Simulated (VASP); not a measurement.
## CoSi: structure and properties in VASP

What structure and properties does PBE + D3(BJ) + U give CoSi, and how near are they to the measured ones? The steps: full relaxation (PBE + D3(BJ) + U), second relaxation, density, ELF and potential (PBE + D3(BJ) + U), bands along the symmetry lines (PBE + D3(BJ) + U), total and projected DOS (PBE + D3(BJ) + U), field gradients at the nuclei (PBE + D3(BJ) + U) and total energy, forces and stress (PBE + D3(BJ) + U) with a changed input. The start is a cell from a database of measured crystal structures.

Program: VASP 6.6.1. Level of theory: PBE with D3(BJ), DFT+U (Co d 5 eV), spin-polarised from a ferromagnetic start; plane waves and PAW (Co, Si). Results are calculated unless marked as measured.

The experiments to compare with:

For CoSi, cubic B20 (ground Czochralski single crystal, 300 K), “Near coincidence of metal-insulator transition and quantum critical fluctuations: Electronic ground state and magnetic order in Fe1-xCoxSi” (2023, arxiv:2303.13999) gives, by powder x-ray diffraction, Rietveld: lattice constant a (cubic lattice parameter a) 4.4423 ± 0.0005 Å [room-temperature value].

Report form: the programs' logs are mostly left out.

The database entry behind the starting cell differs from later determinations by our own check (0.1 to 0.3 % short, probably kX units), so it need not match the best structure at ambient conditions.

**1. The structure**

Before any relaxation, the start is as follows. It takes space group P2_13 (No. 198, cubic). Conventional cell: a = 4.438 Å, b = 4.438 Å, c = 4.438 Å, α = 90.00°, β = 90.00°, γ = 90.00°. Co has 7 Si at 2.28 to 2.47 Å nearest. Si has 7 Co at 2.28 to 2.47 Å nearest. Farther neighbours are not listed.

**2. Full relaxation (PBE + D3(BJ) + U)**

Properties are meant for the cell that this level of theory prefers, so cell and atoms are relaxed first (ISIF = 3) until forces and stress are small; EDIFFG sets the threshold. PBE, the usual starting point, adds the gradient of the density. A dispersion term adds the long-range attraction that semilocal functionals lack. D3 with Becke-Johnson damping keeps a finite attraction at short range. A Hubbard U penalises fractional filling of the localised shell, which semilocal functionals favour.

The input, INCAR:

```
SYSTEM = CoSi
PREC = Accurate
ENCUT = 400
EDIFF = 1E-06
NELM = 100
ISMEAR = 0
SIGMA = 0.05
LREAL = .FALSE.
ALGO = Normal
GGA = PE
IVDW = 12
NBANDS = 43
ISPIN = 2
MAGMOM = 2 2 2 2 0 0 0 0
LDAU = .TRUE.
LDAUTYPE = 2
LDAUL = 2 -1
LDAUU = 5 0
LDAUJ = 0 0
LDAUPRINT = 1
LASPH = .TRUE.
LMAXMIX = 4
LORBIT = 11
LWAVE = .FALSE.
LCHARG = .FALSE.
KPAR = 4
IBRION = 2
NSW = 60
ISIF = 3
EDIFFG = -0.01
```

The input, POSCAR:

```
CoSi
1.0
    4.4380000000      0.0000000000      0.0000000000
    0.0000000000      4.4380000000      0.0000000000
    0.0000000000      0.0000000000      4.4380000000
Co Si
4 4
Direct
    0.1400000000      0.1400000000      0.1400000000
    0.3600000000      0.8600000000      0.6400000000
    0.6400000000      0.3600000000      0.8600000000
    0.8600000000      0.6400000000      0.3600000000
    0.8430000000      0.8430000000      0.8430000000
    0.6570000000      0.1570000000      0.3430000000
    0.3430000000      0.6570000000      0.1570000000
    0.1570000000      0.3430000000      0.6570000000
```

The input, KPOINTS:

```
Automatic mesh
0
Gamma
5 5 5
0 0 0
```

The projector-augmented-wave data sets are Co and Si (PBE family, release 64).

Run with:

```console
mpirun -np 4 vasp_std
```

Run time: 93 s. Hardware: 4 MPI ranks of Intel Xeon Platinum 8259CL at 2.50GHz (Skylake/Cascade Lake), shared host; peak memory 0.89 GiB; 6.1 min of CPU time.

The magnetic state follows from one typed start and may not be the lowest. The k-mesh is coarse for a metal. A U on the itinerant d states of such a compound is hard to justify; it moves the bands at the Fermi level and favours large moments. Dispersion corrections of this kind ignore metallic screening and tend to overbind metals. The run keeps the 12 symmetry operations of its start, so it cannot find a distortion of lower symmetry.

Step by step:

```tsv
step	energy less that of the first step (eV)	largest force (eV/Å)	pressure (GPa)	volume (Å³)
1	0.0000	0.1034	-4.97	87.41
2	-0.0084	0.0801	4.98	83.19
3	-0.0374	0.0780	0.05	85.12
4	-0.0382	0.0285	0.02	85.13
5	-0.0383	0.0155	-0.04	85.13
6	-0.0384	0.0077	0.07	85.09
```

```tsv
conventional cell, symmetrised	before	after	change
a (Å)	4.438	4.398	-0.9 %
b (Å)	4.438	4.398	-0.9 %
c (Å)	4.438	4.398	-0.9 %
volume (Å³/atom)	10.93	10.64	-2.7 %
```

Final coordinates:

```xyz
8
Lattice="4.3984 0.0000 0.0000 0.0000 4.3984 0.0000 0.0000 0.0000 4.3984" Properties=species:S:1:pos:R:3 pbc="T T T"
Co    0.6160    0.6160    0.6160
Co    1.5832    3.7824    2.8153
Co    2.8153    1.5832    3.7824
Co    3.7824    2.8153    1.5832
Si    3.7127    3.7127    3.7127
Si    2.8849    0.6857    1.5135
Si    1.5135    2.8849    0.6857
Si    0.6857    1.5135    2.8849
```

This step gave:

```
electrons                                         : 52
bands                                             : 43
irreducible k-points                              : 11
symmetry operations                               : 12
free energy (TOTEN)                               : -41.88 eV
energy at zero smearing                           : -41.88 eV
Fermi energy                                      : 13.04 eV
pressure                                          : 0.07348 GPa
moment of the cell, from the last line of the log : 4 μB
metallic, judged on the points sampled            : yes
SCF cycles over all ionic steps                   : 62
```

Spin moment in the PAW sphere by atom:

```tsv
atom	spin moment in the PAW sphere (μB)
Co1	1.13
Co2	1.13
Co3	1.13
Co4	1.13
Si5	-0.03
Si6	-0.03
Si7	-0.03
Si8	-0.03
```

It ends with a largest force of 0.008 eV/Å and a pressure of 0.07 GPa. The volume lies -2.7 % from that of the database's start, part of which can be the thermal and zero-point expansion of its experiment.

**3. Second relaxation**

The basis stayed that of the start cell while the cell moved. A rerun from the cell reached resets it; the error of the finite cutoff stays.

INCAR is that of step 2.

The input, POSCAR:

```
CoSi
1.0
    4.3984237594      0.0000000000      0.0000000000
    0.0000000000      4.3984237594      0.0000000000
    0.0000000000      0.0000000000      4.3984237594
Co Si
4 4
Direct
    0.1400591412      0.1400591412      0.1400591412
    0.3599408588      0.8599408588      0.6400591412
    0.6400591412      0.3599408588      0.8599408588
    0.8599408588      0.6400591412      0.3599408588
    0.8440961369      0.8440961369      0.8440961369
    0.6559038631      0.1559038631      0.3440961369
    0.3440961369      0.6559038631      0.1559038631
    0.1559038631      0.3440961369      0.6559038631
```

KPOINTS is that of step 2.

Run with:

```console
mpirun -np 4 vasp_std
```

Wall time 30 s (4 MPI ranks); peak memory 0.87 GiB; 1.9 min of CPU time.

Little changed from the start: no atom moved by 0.005 Å and no cell edge by 0.1 %.

Numbers from this step:

```
free energy (TOTEN)             : -41.87 eV
energy at zero smearing         : -41.87 eV
pressure                        : 0.003318 GPa
SCF cycles over all ionic steps : 21
```

It ends with a largest force of 0.009 eV/Å and a pressure of 0.00 GPa. The volume moved by under 0.01 %: the run met its threshold at the first step.

**4. Density, ELF and potential (PBE + D3(BJ) + U)**

The relaxed cell gets a fresh self-consistent run, on a basis set for its own volume, to fix the density and to check the remaining stress.

Edit INCAR of step 3 so:

```diff
@@ -24,7 +24,5 @@
 LWAVE = .FALSE.
-LCHARG = .FALSE.
-KPAR = 4
-IBRION = 2
-NSW = 60
-ISIF = 3
-EDIFFG = -0.01
+LCHARG = .TRUE.
+ISIF = 2
+LELF = .TRUE.
+LVHAR = .TRUE.
```

POSCAR is that of step 3.

KPOINTS is that of step 3.

Run with:

```console
mpirun -np 4 vasp_std
```

Wall time 27 s (4 MPI ranks); peak memory 0.59 GiB.

With spin, VASP writes an ELF for each channel.

This step gave:

```yaml
scf_cycles: 21
bands: 44
pressure: 0.01069 GPa
```

Valence electrons inside each PAW sphere by angular momentum. Sphere charges, by row:

```tsv
atom	s (e)	p (e)	d (e)	tot (e)
Co1	0.444	0.649	7.692	8.785
Co2	0.444	0.649	7.692	8.785
Co3	0.444	0.649	7.692	8.785
Co4	0.444	0.649	7.692	8.785
Si5	0.737	0.893	0	1.629
Si6	0.737	0.893	0	1.629
Si7	0.737	0.893	0	1.629
Si8	0.737	0.893	0	1.629
```

Spin density in the ac plane at fractional y = 0.140, with atoms of Co and Si within 0.2 Å of it.

Values in e/Å³, 14 rows by 14 columns, each cell a mean:
```
0.0 0.1 0.0 0.0 0.0 0.0 0.0 0.0 0.0 0.0 0.0 0.0 0.0 0.0
0.0 0.0 0.0 0.0 0.0 0.0 0.0 0.0 0.0 0.0 0.0 0.0 0.0 0.0
0.0 0.0 0.0 0.0 0.0 0.0 0.0 0.0 0.0 0.0 0.0 0.0 0.0 0.0
0.0 0.0 0.0 0.0 0.0 0.0 0.0 0.0 0.0 0.0 0.0 0.0 0.0 0.0
0.0 0.0 0.0 0.0 0.0 0.0 0.0 0.0 0.0 0.0 0.0 0.0 0.0 0.0
0.0 0.0 0.0 0.0 0.0 0.0 0.0 0.0 0.0 0.0 0.0 0.0 0.0 0.0
0.0 0.0 0.0 0.0 0.0 0.0 0.0 0.0 0.0 0.0 0.0 0.0 0.0 0.0
0.0 0.0 0.0 0.0 0.0 0.0 0.0 0.0 0.0 0.0 0.0 0.0 0.0 0.0
0.0 0.0 0.0 0.0 0.0 0.0 0.0 0.0 0.0 0.0 0.0 0.0 0.0 0.0
0.0 0.1 0.2 0.2 0.1 0.0 0.0 0.0 0.0 0.0 0.0 0.0 0.0 0.0
0.2 0.6 0.9 0.7 0.2 0.0 0.0 0.0 0.0 0.0 0.0 0.0 0.0 0.0
0.5 1.2 1.5 0.9 0.2 0.0 0.0 0.0 0.0 0.0 0.0 0.0 0.0 0.0
0.5 1.1 1.2 0.7 0.1 0.0 0.0 0.0 0.0 0.0 0.0 0.0 0.0 0.0
0.3 0.5 0.4 0.2 0.0 0.0 0.0 0.0 0.0 0.0 0.0 0.0 0.0 0.0
```
Columns run along a (4.4 Å), rows up along c (4.4 Å). Atoms in or near the plane, at fractional coordinates: Co at (0.14, 0.14), Si at (0.66, 0.34).

Electrostatic potential energy in the ac plane at fractional y = 0.140, with atoms of Co and Si within 0.2 Å of it. With pseudopotentials it is smooth inside the atoms' cores, unlike the true potential.

Ten even steps from '_' (-94 eV) to '@' (0 eV), each cell a mean:
```
@@@@%%@@@@@@@@@@@@@@@@@@@@@@
@@@@@@@@@@@@@@@@@@@@@@@@@@@@
@@@@@@@@@@@@@@@@@@@@@@@@@@@@
@@@@@@@@@@@@@@@@@@@@@@@@@@@@
@@@@%%@@@@@@@@@@@@@@@@@@@@@@
@@@@@@@@@@@@@@@@@@@@@@@@@@@@
@@@@@@@@@@@@@@@@%%####@@@@@@
@@@@@@@@@@@@@@##--..--##@@@@
@@@@@@@@@@@@@@++..__..++%%@@
%%####%%@@@@@@++..__..++%%@@
**--::==%%@@@@##==--==##@@@@
==____::##@@@@@@%%##%%@@@@%%
++..__--##@@@@@@@@@@@@@@@@@@
%%++==**%%@@@@@@@@@@@@@@@@@@
```
Columns run along a (4.4 Å; values clipped at the 3rd and 97th percentile), rows up along c (4.4 Å). Atoms in or near the plane, at fractional coordinates: Co at (0.14, 0.14), Si at (0.66, 0.34).

Valence density in the ac plane at fractional y = 0.140, with atoms of Co and Si within 0.2 Å of it. It is the smooth field of the valence electrons, not physical close to the nuclei.

Ten steps, logarithmic in the rise over the least value, from '0' (-0.1 e/Å³) to '9' (8.5 e/Å³), each cell a mean:
```
44443333343333
33333333344333
33333333344333
33443333333333
33444333333333
33344333333333
33333334443333
33333334333333
34433343202333
56654343202444
68875434333444
79986433344444
79986333333334
57764333333334
```
Columns run along a (4.4 Å), rows up along c (4.4 Å). Atoms in or near the plane, at fractional coordinates: Co at (0.14, 0.14), Si at (0.66, 0.34).

In this run the pressure is 0.01 GPa, small enough to go on; single stress components reach 0.01 GPa.

**5. Bands along the symmetry lines (PBE + D3(BJ) + U)**

Levels along the symmetry lines show where the bands peak and cross; KPOINTS_OPT computes them in the converged potential.

Edit INCAR of step 4 so:

```diff
@@ -11,5 +11,5 @@
 IVDW = 12
-NBANDS = 43
+NBANDS = 53
 ISPIN = 2
-MAGMOM = 2 2 2 2 0 0 0 0
+MAGMOM = 1.128 1.128 1.128 1.128 -0.026 -0.026 -0.026 -0.026
 LDAU = .TRUE.
@@ -24,5 +24,3 @@
 LWAVE = .FALSE.
-LCHARG = .TRUE.
-ISIF = 2
-LELF = .TRUE.
-LVHAR = .TRUE.
+LCHARG = .FALSE.
+KPAR = 4
```

POSCAR is that of step 4.

KPOINTS is that of step 4.

The input, KPOINTS_OPT:

```
Line mode
12
Line-mode
Reciprocal
  0.00000000   0.00000000   0.00000000 GAMMA
  0.00000000   0.50000000   0.00000000 X

  0.00000000   0.50000000   0.00000000 X
  0.50000000   0.50000000   0.00000000 M

  0.50000000   0.50000000   0.00000000 M
  0.00000000   0.00000000   0.00000000 GAMMA

  0.00000000   0.00000000   0.00000000 GAMMA
  0.50000000   0.50000000   0.50000000 R

  0.50000000   0.50000000   0.50000000 R
  0.00000000   0.50000000   0.00000000 X

  0.50000000   0.50000000   0.00000000 M
  0.50000000   0.50000000   0.50000000 R
```

Run with:

```console
mpirun -np 4 vasp_std
```

Run time: 99 s. Hardware: 4 MPI ranks; peak memory 1.1 GiB.

Numbers from this step:

```yaml
scf_cycles: 28
bands: 53
pressure: -0.02395 GPa
moment_of_the_cell_from_the_last_line_of_the_log: 3.999 μB
```

Spin up. The electronic bands at the labelled points (eV, zero at the Fermi level; # counts the bands kept in this run):

```tsv
point	#23	#24	#25	#26	#27	#28	#29	#30
Γ	-2.43	-2.43	-2.43	1.17	1.17	1.17	1.44	1.44
0.45 of the way	-2.61	-2.44	-1.09	-0.06	0.01	0.37	0.95	2.34
X	-2.54	-2.54	-1.06	-1.06	-0.37	-0.37	3.19	3.19
0.45 of the way	-2.65	-2.65	-1.10	-1.10	0.77	0.77	1.66	1.66
M	-1.98	-1.98	-1.58	-1.58	0.39	0.39	1.07	1.07
0.45 of the way	-2.89	-2.53	-1.12	-0.15	0.39	0.69	1.08	1.62
Γ	-2.43	-2.43	-2.43	1.17	1.17	1.17	1.44	1.44
0.45 of the way	-2.60	-2.59	-1.77	-0.13	0.09	1.18	1.93	2.24
R	-2.92	-2.92	-2.92	-2.92	4.76	4.76	4.76	4.76
0.45 of the way	-3.12	-3.12	-1.58	-1.58	1.44	1.44	2.72	2.72
X	-2.54	-2.54	-1.06	-1.06	-0.37	-0.37	3.19	3.19
jump to M	-1.98	-1.98	-1.58	-1.58	0.39	0.39	1.07	1.07
0.45 of the way	-2.76	-2.76	-2.14	-2.14	1.85	1.85	2.77	2.77
R	-2.92	-2.92	-2.92	-2.92	4.76	4.76	4.76	4.76
```

Of the projections kept (Co, Si), the largest for each band there, as a share of the weight inside these atoms' spheres; weight between the spheres isn't counted:

```tsv
point	#23	#24	#25	#26	#27	#28	#29	#30
Γ	Co 0.91	Co 0.91	Co 0.91	Co 0.51	Co 0.51	Co 0.51	Co 0.63	Co 0.63
X	Co 0.90	Co 0.90	Co 0.83	Co 0.83	Co 0.78	Co 0.78	Co 0.60	Co 0.60
M	Co 0.77	Co 0.77	Co 0.79	Co 0.79	Co 0.71	Co 0.71	Co 0.74	Co 0.74
Γ	Co 0.91	Co 0.91	Co 0.91	Co 0.51	Co 0.51	Co 0.51	Co 0.63	Co 0.63
R	Co 0.94	Co 0.94	Co 0.94	Co 0.94	Si 0.76	Si 0.76	Si 0.76	Si 0.76
X	Co 0.90	Co 0.90	Co 0.83	Co 0.83	Co 0.78	Co 0.78	Co 0.60	Co 0.60
```

Spin down. Electronic bands along the path, in eV, zero at the Fermi level; v1 is the highest filled band, c1 the lowest empty one:

```tsv
point	v4	v3	v2	v1	c1	c2	c3	c4
Γ	-2.06	-1.75	-1.75	-1.75	0.53	0.53	0.53	1.88
0.45 of the way	-2.16	-2.04	-1.82	-1.46	0.46	0.53	0.85	1.36
X	-2.09	-2.09	-1.83	-1.83	0.50	0.50	0.91	0.91
0.45 of the way	-2.10	-2.10	-1.70	-1.70	0.60	0.60	1.05	1.05
M	-1.99	-1.99	-1.75	-1.75	0.70	0.70	1.12	1.12
0.45 of the way	-2.29	-1.99	-1.91	-1.42	0.48	0.71	1.19	1.43
Γ	-2.06	-1.75	-1.75	-1.75	0.53	0.53	0.53	1.88
0.45 of the way	-2.19	-2.09	-1.84	-1.25	0.51	0.78	0.89	1.41
R	-1.54	-1.54	-1.54	-1.54	0.82	0.82	0.82	0.82
0.45 of the way	-1.86	-1.86	-1.52	-1.52	0.64	0.64	1.13	1.13
X	-2.09	-2.09	-1.83	-1.83	0.50	0.50	0.91	0.91
jump to M	-1.99	-1.99	-1.75	-1.75	0.70	0.70	1.12	1.12
0.45 of the way	-1.76	-1.76	-1.56	-1.56	0.69	0.69	1.03	1.03
R	-1.54	-1.54	-1.54	-1.54	0.82	0.82	0.82	0.82
```

Of the projections kept (Co, Si), the largest for each band there, as a share of the weight inside these atoms' spheres; weight between the spheres isn't counted:

```tsv
point	v4	v3	v2	v1	c1	c2	c3	c4
Γ	Co 0.97	Co 0.96	Co 0.96	Co 0.96	Co 0.95	Co 0.95	Co 0.95	Co 0.62
X	Co 0.94	Co 0.94	Co 0.97	Co 0.97	Co 0.96	Co 0.96	Co 0.90	Co 0.90
M	Co 0.95	Co 0.95	Co 0.94	Co 0.94	Co 0.95	Co 0.95	Co 0.92	Co 0.92
Γ	Co 0.97	Co 0.96	Co 0.96	Co 0.96	Co 0.95	Co 0.95	Co 0.95	Co 0.62
R	Co 0.99	Co 0.99	Co 0.99	Co 0.99	Co 0.96	Co 0.96	Co 0.96	Co 0.96
X	Co 0.94	Co 0.94	Co 0.97	Co 0.97	Co 0.96	Co 0.96	Co 0.90	Co 0.90
```

There is no gap at this level.

Spin up: of the bands kept, 3 cross the Fermi level on this path. Spin down: On this path the gap is indirect, 1.68 eV, with the valence top between Γ and R and the conduction bottom between Γ and X. The least direct gap is 1.72 eV.

**6. Total and projected DOS (PBE + D3(BJ) + U)**

Here the states are counted by energy and projected on the atoms. The mesh is finer than in the run before.

Edit INCAR of step 5 so:

```diff
@@ -5,3 +5,3 @@
 NELM = 100
-ISMEAR = 0
+ISMEAR = -5
 SIGMA = 0.05
@@ -26 +26,2 @@
 KPAR = 4
+NEDOS = 2001
```

POSCAR is that of step 5.

The input, KPOINTS:

```
Automatic mesh
0
Gamma
7 7 7
0 0 0
```

Run with:

```console
mpirun -np 4 vasp_std
```

Elapsed: 65 s, on 4 MPI ranks; peak memory 1.1 GiB; 4.3 min of CPU time.

With tetrahedra the forces and stress of a metal are not exact derivatives of the energy.

Numbers from this step:

```yaml
scf_cycles: 23
irreducible_k_points: 24
free_energy_toten: -41.88 eV
fermi_energy: 12.92 eV
pressure: -0.02645 GPa
moment_of_the_cell_from_the_last_line_of_the_log: 4.000 μB
dos_at_the_fermi_level_one_point_of_the_energy_grid: 0.6180 states/eV/cell
```

[end of part 1 of 2]

[Lines on the potential files, build, host, timing and source positions are cut from VASP's logs without a mark.]

[Logs are printed without paths, hosts, clocks, repeated set-up lines and the standing remarks that a program may print on its own settings, such as how far it seeks lower states.]

[Hosts, paths, dates, database ids (printed as entryN), source tags and the programs' standing remarks are cut or masked in the printed files.]

[A measured line is paired with the nearest computed mode of its activity, which favours agreement.]

[In band tables of VASP the shares of atoms and orbitals are scaled to a sum of 1 inside the atoms' spheres.]
